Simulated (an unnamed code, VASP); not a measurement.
# Cross-check of TaSe2 between VASP and the unnamed code, part 2 of 2

Wanted: the spread between two codes on one cell, functional and k mesh. The cell is taken from a series of runs on this material, whose earlier steps may have relaxed, scaled, displaced or heated it; both programs get it as it stands.

VASP 6.6.1 and the unnamed code.

So far: Starting point; VASP: single point, LDA.

**3. The unnamed code: single point, LDA**

Level of this step: the unnamed code beside VASP: Kohn-Sham DFT, plane waves, LDA (unnamed code).

The unnamed code runs on its default PAW (the set named soft_2) files.

The same cell, functional (in two slightly different forms), mesh and smearing now go to the unnamed code, which takes its cutoff from its data sets.

File input.yaml:

```yaml
crystal:
  lattice:
    - [3.437, 0.0, 0.0]
    - [-1.7185, 2.976529313, 0.0]
    - [0.0, 0.0, 18.2016666666]
  atoms:
    - { symbol: Se, position: [0.333333333, 0.666666667, 0.5899512586], spin: 0.6 }
    - { symbol: Se, position: [0.0, 0.0, 0.4100487414], spin: 0.6 }
    - { symbol: Ta, position: [0.666666667, 0.333333333, 0.5], spin: 0.6 }
hamiltonian:
  xc: lda
  pseudopotentials: { kind: paw }
magnetization:
  spin_polarized: true
kpoints:
  mp_grid: { grid: [9, 9, 1] }
  band_path:
    path:
      - [0.0, 0.0, 0.0]
      - [0.03846, 0.0, 0.0]
      - [0.07692, 0.0, 0.0]
      - [0.15385, 0.0, 0.0]
      - [0.19231, 0.0, 0.0]
      - [0.26923, 0.0, 0.0]
      - [0.30769, 0.0, 0.0]
      - [0.34615, 0.0, 0.0]
      - [0.42308, 0.0, 0.0]
      - [0.46154, 0.0, 0.0]
      - [0.5, 0.0, 0.0]
      - [0.48718, 0.02564, 0.0]
      - [0.47436, 0.05128, 0.0]
      - [0.44872, 0.10256, 0.0]
      - [0.4359, 0.12821, 0.0]
      - [0.41026, 0.17949, 0.0]
      - [0.39744, 0.20513, 0.0]
      - [0.37179, 0.25641, 0.0]
      - [0.35897, 0.28205, 0.0]
      - [0.34615, 0.30769, 0.0]
      - [0.33333, 0.33333, 0.0]
      - [0.30769, 0.30769, 0.0]
      - [0.25641, 0.25641, 0.0]
      - [0.23077, 0.23077, 0.0]
      - [0.20513, 0.20513, 0.0]
      - [0.15385, 0.15385, 0.0]
      - [0.12821, 0.12821, 0.0]
      - [0.07692, 0.07692, 0.0]
      - [0.05128, 0.05128, 0.0]
      - [0.0, 0.0, 0.0]
    npoints: 1
scf:
  occupations: { method: gaussian, width: 0.05 }
  n_extra_bands: 9
efield:
  axis: 3
  dipole_correction: true
  ramp_width: 0.04
output:
  forces: true
  eigenvalues: true
```

Started as:

```console
$ dft run input.yaml --threads 2 --pin off --max-ram 4608MiB --backend cpu --events-out ev --progress --plain --runs-dir out
```

Numbers of over 12 decimals in the logs are rounded to 6 here.

What it wrote:

```text
scf.n_extra_bands = 9 over 23 filled bands (N_el = 45.0): the run solves 32 bands
Engine: dft, aarch64-unknown-linux-gnu
Pseudopotentials: kind: paw
Pseudopotential: Se, paw, valence charge 16, recommended cutoff 420 eV (normal), Se.paw
Pseudopotential: Ta, paw, valence charge 13, recommended cutoff 420 eV (normal), Ta.paw
Functional definition: SPW92
  exchange = slater_x
  correlation = pw_c
Crystal: 3 atoms, lattice volume = 186.209 Å³
Basis set: ecut = 420 eV, 3589 PW (Γ)
Bands: 32, of which v1, the nominal top of the filled ones, is band 23 counted from 1 (22 counted from 0)
Symmetry: 6 space group operations
k-points: 12 of 81 (time reversal used)
Non-local potential: Se, projectors of the file, l = 0: 2, l = 1: 2, l = 2: 3, l = 3: 1
Non-local potential: Ta, projectors of the file, l = 0: 3, l = 1: 2, l = 2: 2, l = 3: 1
PAW form: soft (Blöchl's): semilocal exchange-correlation on the pseudo side does not see the compensation charge
PAW frozen core: Se, regenerated for the run's functional, and the local potential with it (the file was generated under x = pbe(κ = 0.804, μ = 0.219515), c = pbe(β = 0.066725))
PAW frozen core: Ta, regenerated for the run's functional, and the local potential with it (the file was generated under x = pbe(κ = 0.804, μ = 0.219515), c = pbe(β = 0.066725))
PAW one-centre angular grid: Se, 590 points (default); XC on 64 Gauss nodes
PAW one-centre angular grid: Ta, 590 points (default); XC on 64 Gauss nodes
Initial density: superposition of atomic densities (neutral atoms: chi_scale 0, normalization atom)
Starting moments: Σ|m| = 1.8 μB on 3 of 3 sites
Initial wavefunctions: pseudopotential atomic-orbital guess
Functional: x = slater, c = lda
iter 1 solved again at ethr=2.63e-3 eV; its pass at ethr=3.10e-3 eV (dr2=1.19e0 eV) is discarded
SCF iter   1: F=—  HF=-20450.556243 eV  |F-HF|=—  |Δ(HF+E_count)|=         —  Δρ=1.35e-2 (↑1.12e-2 ↓1.35e-2)  dr2=1.23e0  dr2_m=1.29e-1  M=0.314 μB ∫|m|=0.319 μB  β_m=0.36  ethr=2.63e-3  p=0.000 e·Å  D=5.05e-14 V/Å  ΔV_dip=-0.00 eV  dr2_dipole=2.47e-10  V_vac-E_F(+/−)=5.66/5.66 eV  ⟨swp⟩=1.2  Hψ=4716  notcnv=0
Mixer restart at iter 1: flushing history
efield: sawtooth ramp at fractional position 0.9800 (placed from the atoms, in the widest stretch of the axis that holds none; the zero of the levels goes with the place), width 0.0400; the density the first Hamiltonian is built on has a dipole p = 0.000 e·Å; the dipole correction subtracts the counter field D = 5.05e-14 V/Å, which shifts the + side's vacuum level by -0.00 eV against the − side's; the planar-averaged density in the ramp window peaks in size at 2.0e-5 e/Å³
preconditioner: auto → LDOS  [metal: Δε(μ)=0.066 eV  Ē_g=10.815 eV  σ=0.050 eV  W_gap=0.48  n_scr=30 (ndim 8)  ℏωp=11.2 eV  f_vac=0.627  D(μ)=2.62/eV (n_scr^D=8)]
spin=Collinear: LDOS preconditioning applied to the charge; magnetization (m = ρ↑ − ρ↓) channel mixes plain (no charge-response kernel on spin).
SCF iter   2: F=—  HF=-20450.883780 eV  |F-HF|=—  |Δ(HF+E_count)|=   3.28e-1  Δρ=8.74e-3 (↑7.77e-3 ↓8.74e-3)  dr2=3.62e-1  dr2_m=6.20e-2  M=0.221 μB ∫|m|=0.225 μB  β_m=0.37  ethr=2.63e-3  p=0.000 e·Å  D=1.95e-6 V/Å  ΔV_dip=-0.00 eV  dr2_dipole=1.88e-9  V_vac-E_F(+/−)=5.31/5.31 eV  ⟨swp⟩=2.5  Hψ=1127  notcnv=0  defer=3  κ⁻¹=1.0e0(r=1)
preconditioner: auto → Resta (q_TF=auto, 2.153 Å⁻¹)  ε∞=2.1  [insulator: Δε(μ)=0.092 eV  Ē_g=10.634 eV  σ=0.050 eV  W_gap=0.70  n_scr=30 (ndim 8)  ℏωp=11.2 eV  f_vac=0.630  D(μ)=2.67/eV (n_scr^D=8)  ε∞_Penn≈2.1  vacuum switching on, ρ_ref=8.2e-3 e/Å³]
spin=Collinear: Resta preconditioning applied to the charge; magnetization (m = ρ↑ − ρ↓) channel mixes plain (no charge-response kernel on spin).
density mixer auto → broyden: gapped, with many states about μ (density of states about μ 0.75 of a free-electron gas's, 30 screened modes)
SCF iter   3: F=—  HF=-20451.283400 eV  |F-HF|=—  |Δ(HF+E_count)|=   4.00e-1  Δρ=3.31e-3 (↑3.31e-3 ↓3.06e-3)  dr2=3.10e-2  dr2_m=7.11e-3  M=0.125 μB ∫|m|=0.132 μB  β_m=0.30  ethr=8.05e-4  p=0.000 e·Å  D=1.78e-5 V/Å  ΔV_dip=-0.00 eV  dr2_dipole=4.76e-9  V_vac-E_F(+/−)=4.96/4.96 eV  ⟨swp⟩=3.3  Hψ=1339  notcnv=0  defer=17  κ⁻¹=6.9e-3(r=2)
SCF iter   4: F=—  HF=-20451.378192 eV  |F-HF|=—  |Δ(HF+E_count)|=   9.48e-2  Δρ=1.22e-3 (↑1.22e-3 ↓7.73e-4)  dr2=2.41e-3  dr2_m=1.27e-3  M=0.001 μB ∫|m|=0.021 μB  β_m=0.57  ethr=6.89e-5  p=-0.000 e·Å  D=-2.39e-5 V/Å  ΔV_dip=0.00 eV  dr2_dipole=1.05e-8  V_vac-E_F(+/−)=5.00/5.00 eV  ⟨swp⟩=3.0  Hψ=1552  notcnv=0  defer=54  κ⁻¹=6.2e-4(r=3)
SCF iter   5: F=—  HF=-20451.379292 eV  |F-HF|=—  |Δ(HF+E_count)|=   1.10e-3  Δρ=8.62e-4 (↑8.62e-4 ↓6.34e-4)  dr2=8.18e-4  dr2_m=7.75e-4  M=-0.033 μB ∫|m|=0.033 μB  β_m=0.78  ethr=5.35e-6  p=-0.000 e·Å  D=-6.22e-6 V/Å  ΔV_dip=0.00 eV  dr2_dipole=6.72e-11  V_vac-E_F(+/−)=5.00/5.00 eV  ⟨swp⟩=1.8  Hψ=931  notcnv=0  defer=56  κ⁻¹=5.3e-4(r=4)
[...]
SCF iter  16: F=—  HF=-20451.377715 eV  |F-HF|=—  |Δ(HF+E_count)|=   9.95e-7  Δρ=1.04e-5 (↑1.04e-5 ↓9.30e-6)  dr2=1.96e-8  dr2_m=1.61e-7  M=-0.007 μB ∫|m|=0.007 μB  β_m=1.00  ethr=9.15e-11  p=0.000 e·Å  D=1.91e-8 V/Å  ΔV_dip=-0.00 eV  dr2_dipole=5.68e-14  V_vac-E_F(+/−)=4.94/4.94 eV  ⟨swp⟩=3.7  Hψ=1649  notcnv=0  defer=66  κ⁻¹=3.5e-5(r=8)
SCF iter  17: F=—  HF=-20451.377716 eV  |F-HF|=—  |Δ(HF+E_count)|=   1.12e-6  Δρ=2.87e-6 (↑2.66e-6 ↓2.87e-6)  dr2=9.76e-9  dr2_m=1.10e-8  M=-0.002 μB ∫|m|=0.002 μB  β_m=0.47  ethr=4.35e-11  p=0.000 e·Å  D=3.57e-7 V/Å  ΔV_dip=-0.00 eV  dr2_dipole=4.51e-12  V_vac-E_F(+/−)=4.94/4.94 eV  ⟨swp⟩=3.1  Hψ=1573  notcnv=0  defer=66  κ⁻¹=1.3e-5(r=8)
SCF iter  18: F=—  HF=-20451.377716 eV  |F-HF|=—  |Δ(HF+E_count)|=   9.27e-8  Δρ=8.69e-7 (↑8.69e-7 ↓7.87e-7)  dr2=4.90e-10  dr2_m=9.39e-10  M=0.000 μB ∫|m|=0.000 μB  β_m=1.00  ethr=2.17e-11  p=-0.000 e·Å  D=-1.46e-7 V/Å  ΔV_dip=0.00 eV  dr2_dipole=6.52e-13  V_vac-E_F(+/−)=4.94/4.94 eV  ⟨swp⟩=3.0  Hψ=1482  notcnv=0  defer=66  κ⁻¹=7.5e-6(r=8)
SCF iter  19: F=—  HF=-20451.377716 eV  |F-HF|=—  |Δ(HF+E_count)|=   4.52e-8  Δρ=1.96e-6 (↑1.93e-6 ↓1.96e-6)  dr2=1.76e-10  dr2_m=6.39e-9  M=0.001 μB ∫|m|=0.001 μB  β_m=1.00  ethr=1.09e-12  p=0.000 e·Å  D=3.04e-8 V/Å  ΔV_dip=-0.00 eV  dr2_dipole=2.96e-14  V_vac-E_F(+/−)=4.94/4.94 eV  ⟨swp⟩=3.9  Hψ=1757  notcnv=0  defer=66  κ⁻¹=4.8e-6(r=8)
SCF iter  20: F=—  HF=-20451.377716 eV  |F-HF|=—  |Δ(HF+E_count)|=   4.09e-8  Δρ=3.47e-7 (↑3.47e-7 ↓2.91e-7)  dr2=7.46e-11  dr2_m=1.57e-10  M=0.000 μB ∫|m|=0.000 μB  β_m=1.00  ethr=1.00e-12  p=0.000 e·Å  D=1.30e-9 V/Å  ΔV_dip=-0.00 eV  dr2_dipole=9.80e-17  V_vac-E_F(+/−)=4.94/4.94 eV  ⟨swp⟩=3.3  Hψ=1640  notcnv=0  defer=66  κ⁻¹=9.5e-7(r=8)
SCF iter  21: F=—  HF=-20451.377716 eV  |F-HF|=—  |Δ(HF+E_count)|=   2.13e-9  Δρ=2.53e-7 (↑2.53e-7 ↓2.01e-7)  dr2=2.60e-11  dr2_m=8.53e-11  M=0.000 μB ∫|m|=0.000 μB  β_m=1.00  ethr=1.00e-12  p=0.000 e·Å  D=8.86e-9 V/Å  ΔV_dip=-0.00 eV  dr2_dipole=5.92e-15  V_vac-E_F(+/−)=4.94/4.94 eV  ⟨swp⟩=6.6  Hψ=3340  notcnv=0  κ⁻¹=1.8e-7(r=8)
SCF iter  22: F=-20451.377716 eV  HF=-20451.377716 eV  |F-HF|=7.28e-12  |Δ(HF+E_count)|=  3.42e-10  Δρ=3.71e-8 (↑3.71e-8 ↓1.47e-8)  dr2=6.64e-12  dr2_m=6.71e-13  M=0.000 μB ∫|m|=0.000 μB  ethr=1.00e-12  p=-0.000 e·Å  D=-4.48e-9 V/Å  ΔV_dip=0.00 eV  dr2_dipole=1.09e-15  V_vac-E_F(+/−)=4.94/4.94 eV  ⟨swp⟩=2.0  Hψ=1401  notcnv=0
SCF 1 converged in 22 iterations: F = -20451.377716 eV  dr2 = 6.64e-12
  greatest PAW one-centre occupation: 1.000 electrons in one spin orbital (limit 2), on the Ta atom at site 2 (counted from 0), in its partial waves of l = 0
WARN: the starting moments were not kept: the SCF closed with an absolute magnetisation of 8.7e-6 μB, where they sum to 1.8 μB in size (3 sites). That is at most 0.1 of that sum. Measured as dr2_m measures the in/out step, that magnetisation stands 1.0e-11 eV from none, at or under the dr2_threshold of 1.0e-7 eV: it is no larger than a step whose dr2_m would equal this threshold. The system may hold no moment; this S [...]
this state was not tested for a lower state beside it, because the mixer in use, unlike msr1, does not test its closes by its own steps (another_mixer; see scf.mixing.algorithm and scf.lower_state_search)
NSCF: frozen V_eff on 30 k-points
efield: sawtooth ramp at fractional position 0.9800 (kept from the solve that this one continues, or follows in the run), width 0.0400; the density the first Hamiltonian is built on has a dipole p = -0.000 e·Å; the dipole correction subtracts the counter field D = -4.48e-9 V/Å, which shifts the + side's vacuum level by +0.00 eV against the − side's; the planar-averaged density in the ramp window peaks in size at 1.9e-5 e/Å³
SCF converged after 22 iterations
Magnetization: 0.0000 μB (22.5000 up, 22.5000 down)
Absolute magnetization: 0.0000 μB (∫|ρ↑−ρ↓|, with the PAW one-centre terms)
Spin contamination: 0.0000 ħ² per cell (⟨S²⟩ above its minimum at these occupations)
Per-site moments (μB) at R_I (Å): [(2.4417074560913776e-7, 1.061199), (2.452585295732931e-7, 1.061199), (4.438844270015216e-6, 1.061199)]
Free energy (F): -20451.377716 eV
Harris-Foulkes:  -20451.377716 eV  (|F-HF|=7.28e-12)
Internal energy: -20451.372531 eV  (E = F + TS)
E sigma→0 (E₀):  -20451.375124 eV
Entropy (-TS):   -0.005185 eV (-1.728 meV/atom)
Fermi energy:    0.854213 eV
Dipole field:    D = 0.000000 V/Å  (p = 0.000000 e·Å, saw-weighted, corrected)
Work function:   Φ+ = 4.9383 eV   Φ− = 4.9383 eV
Levels:          The Fermi level and band energies are counted from a zero that moves with the ramp; work functions are not
--- Per-component energies (eV) ---
  E_band       = -1365.088287
  E_kinetic    = 606.347974
  E_local      = -33504.949645  (includes V_loc(G=0)·N_el)
  E_nonlocal   = -1158.294437
  E_hartree    = 16392.496772
  E_xc         = -424.984065
  E_vxc        = -402.292501  (∫ρ·V_xc dr)
  E_paw        = -11802.669216  (= ΣΔE_a)
  E_vpaw       = 309.107661  (= ΣTr[D̂ρ^β])
  E_aug_tail   = -0.001033  (compensation charges beyond the density's cutoff)
  E_efield     = 0.000000  (sawtooth field / dipole correction)
  E_vefield    = 0.000000  (∫n·V_field dr)
  E_ewald      = 9435.987492
  E_core_change = 4.693627  (= ΣΔE_core)
  E_smearing   = -0.005185  (= −TS)
  E_closure    = 0.000000  (closes the sum)
  Σ components = -20451.377716   (vs F -20451.377716, Δ=0.00e0)
--- Forces (eV/Å), atoms counted from 1 ---
  atom   1  Se     0.00000000     0.00000000    -0.03373024
  atom   2  Se     0.00000000    -0.00000000     0.03373024
  atom   3  Ta     0.00000000     0.00000000     0.00000003
  max |Σ_I F_I| component: 1.68e-8 eV/Å
--- Band table (eV; the first three rows and the last of 24) ---
  k-point 0 ↑: bands = [... 19 lower, -1.6084, 0.9145, 0.9145, 0.9818, 1.0653, 1.0653, 4.8330, 5.0347, ... 5 higher]
  k-point 1 ↑: bands = [... 19 lower, -1.1372, -0.6158, 0.0771, 0.9019, 1.7493, 1.8941, 4.2624, 4.9513, ... 5 higher]
  k-point 2 ↑: bands = [... 19 lower, -2.0892, -0.9624, -0.5144, 0.4653, 2.2176, 2.4912, 3.9646, 4.9757, ... 5 higher]
  k-point 11 ↓: bands = [... 19 lower, -2.4822, -2.4599, -2.4599, 2.2964, 2.3887, 2.3887, 5.0124, 5.0124, ... 5 higher]
```

Wall time 21 s (2 threads of Arm Neoverse V1, shared host); peak memory 0.46 GiB.

**4. Comparison**

Known differences besides the potentials themselves: the two LDA forms differ slightly; the data sets hold 45 valence electrons in the unnamed code (default PAW (the set named soft_2) files) and 25 in VASP; the cutoff is 420 eV in the unnamed code and 520 eV in VASP; VASP's log shows a relativistic correction to its local exchange, the unnamed code's none. Total energies have different zeros and are not compared.

Both answers:

```csv
quantity,unnamed code,VASP,difference
"work function, lower of the two faces (eV)",4.94,4.96,-0.02
"work function, higher of the two faces (eV)",4.94,4.96,-0.02
```

At this near-relaxed geometry the largest component of a force difference is 58 meV/Å.

**5. Further runs**

Further runs change the set-up of one program: the unnamed code's method, potentials or start, or VASP's data sets, cutoff or form of LDA. The table gives the unnamed code less VASP for each quantity, since a change that brings one quantity closer may part another.

```csv
run,r.m.s. force difference (meV/Å),"work function, lower of the two faces (eV)","work function, higher of the two faces (eV)"
as above,27,-0.020,-0.020
VASP with the data sets Se and Ta_pv,37,-0.019,-0.019
```

**6. Results**

| Property | Result |
| --- | --- |
| r.m.s. force difference (single point, LDA) | 27 meV/Å |

**Reading.** The r.m.s. force difference is 27 meV/Å (single point, LDA), beyond the 12 meV/Å picked in this series as the mark of a large difference. Single point, LDA, VASP with the data sets Se and Ta_pv: r.m.s. force difference goes from 27 to 37 meV/Å. How closely two codes agree says nothing of how well the functional describes the real material.

[Lines on the potential files, build, host, timing and source positions are cut from VASP's logs without a mark.]

[Logs are printed without paths, hosts, clocks, repeated set-up lines and the standing remarks that a program may print on its own settings, such as how far it seeks lower states.]

[Hosts, paths, dates, database ids (printed as entryN), source tags and the programs' standing remarks are cut or masked in the printed files.]
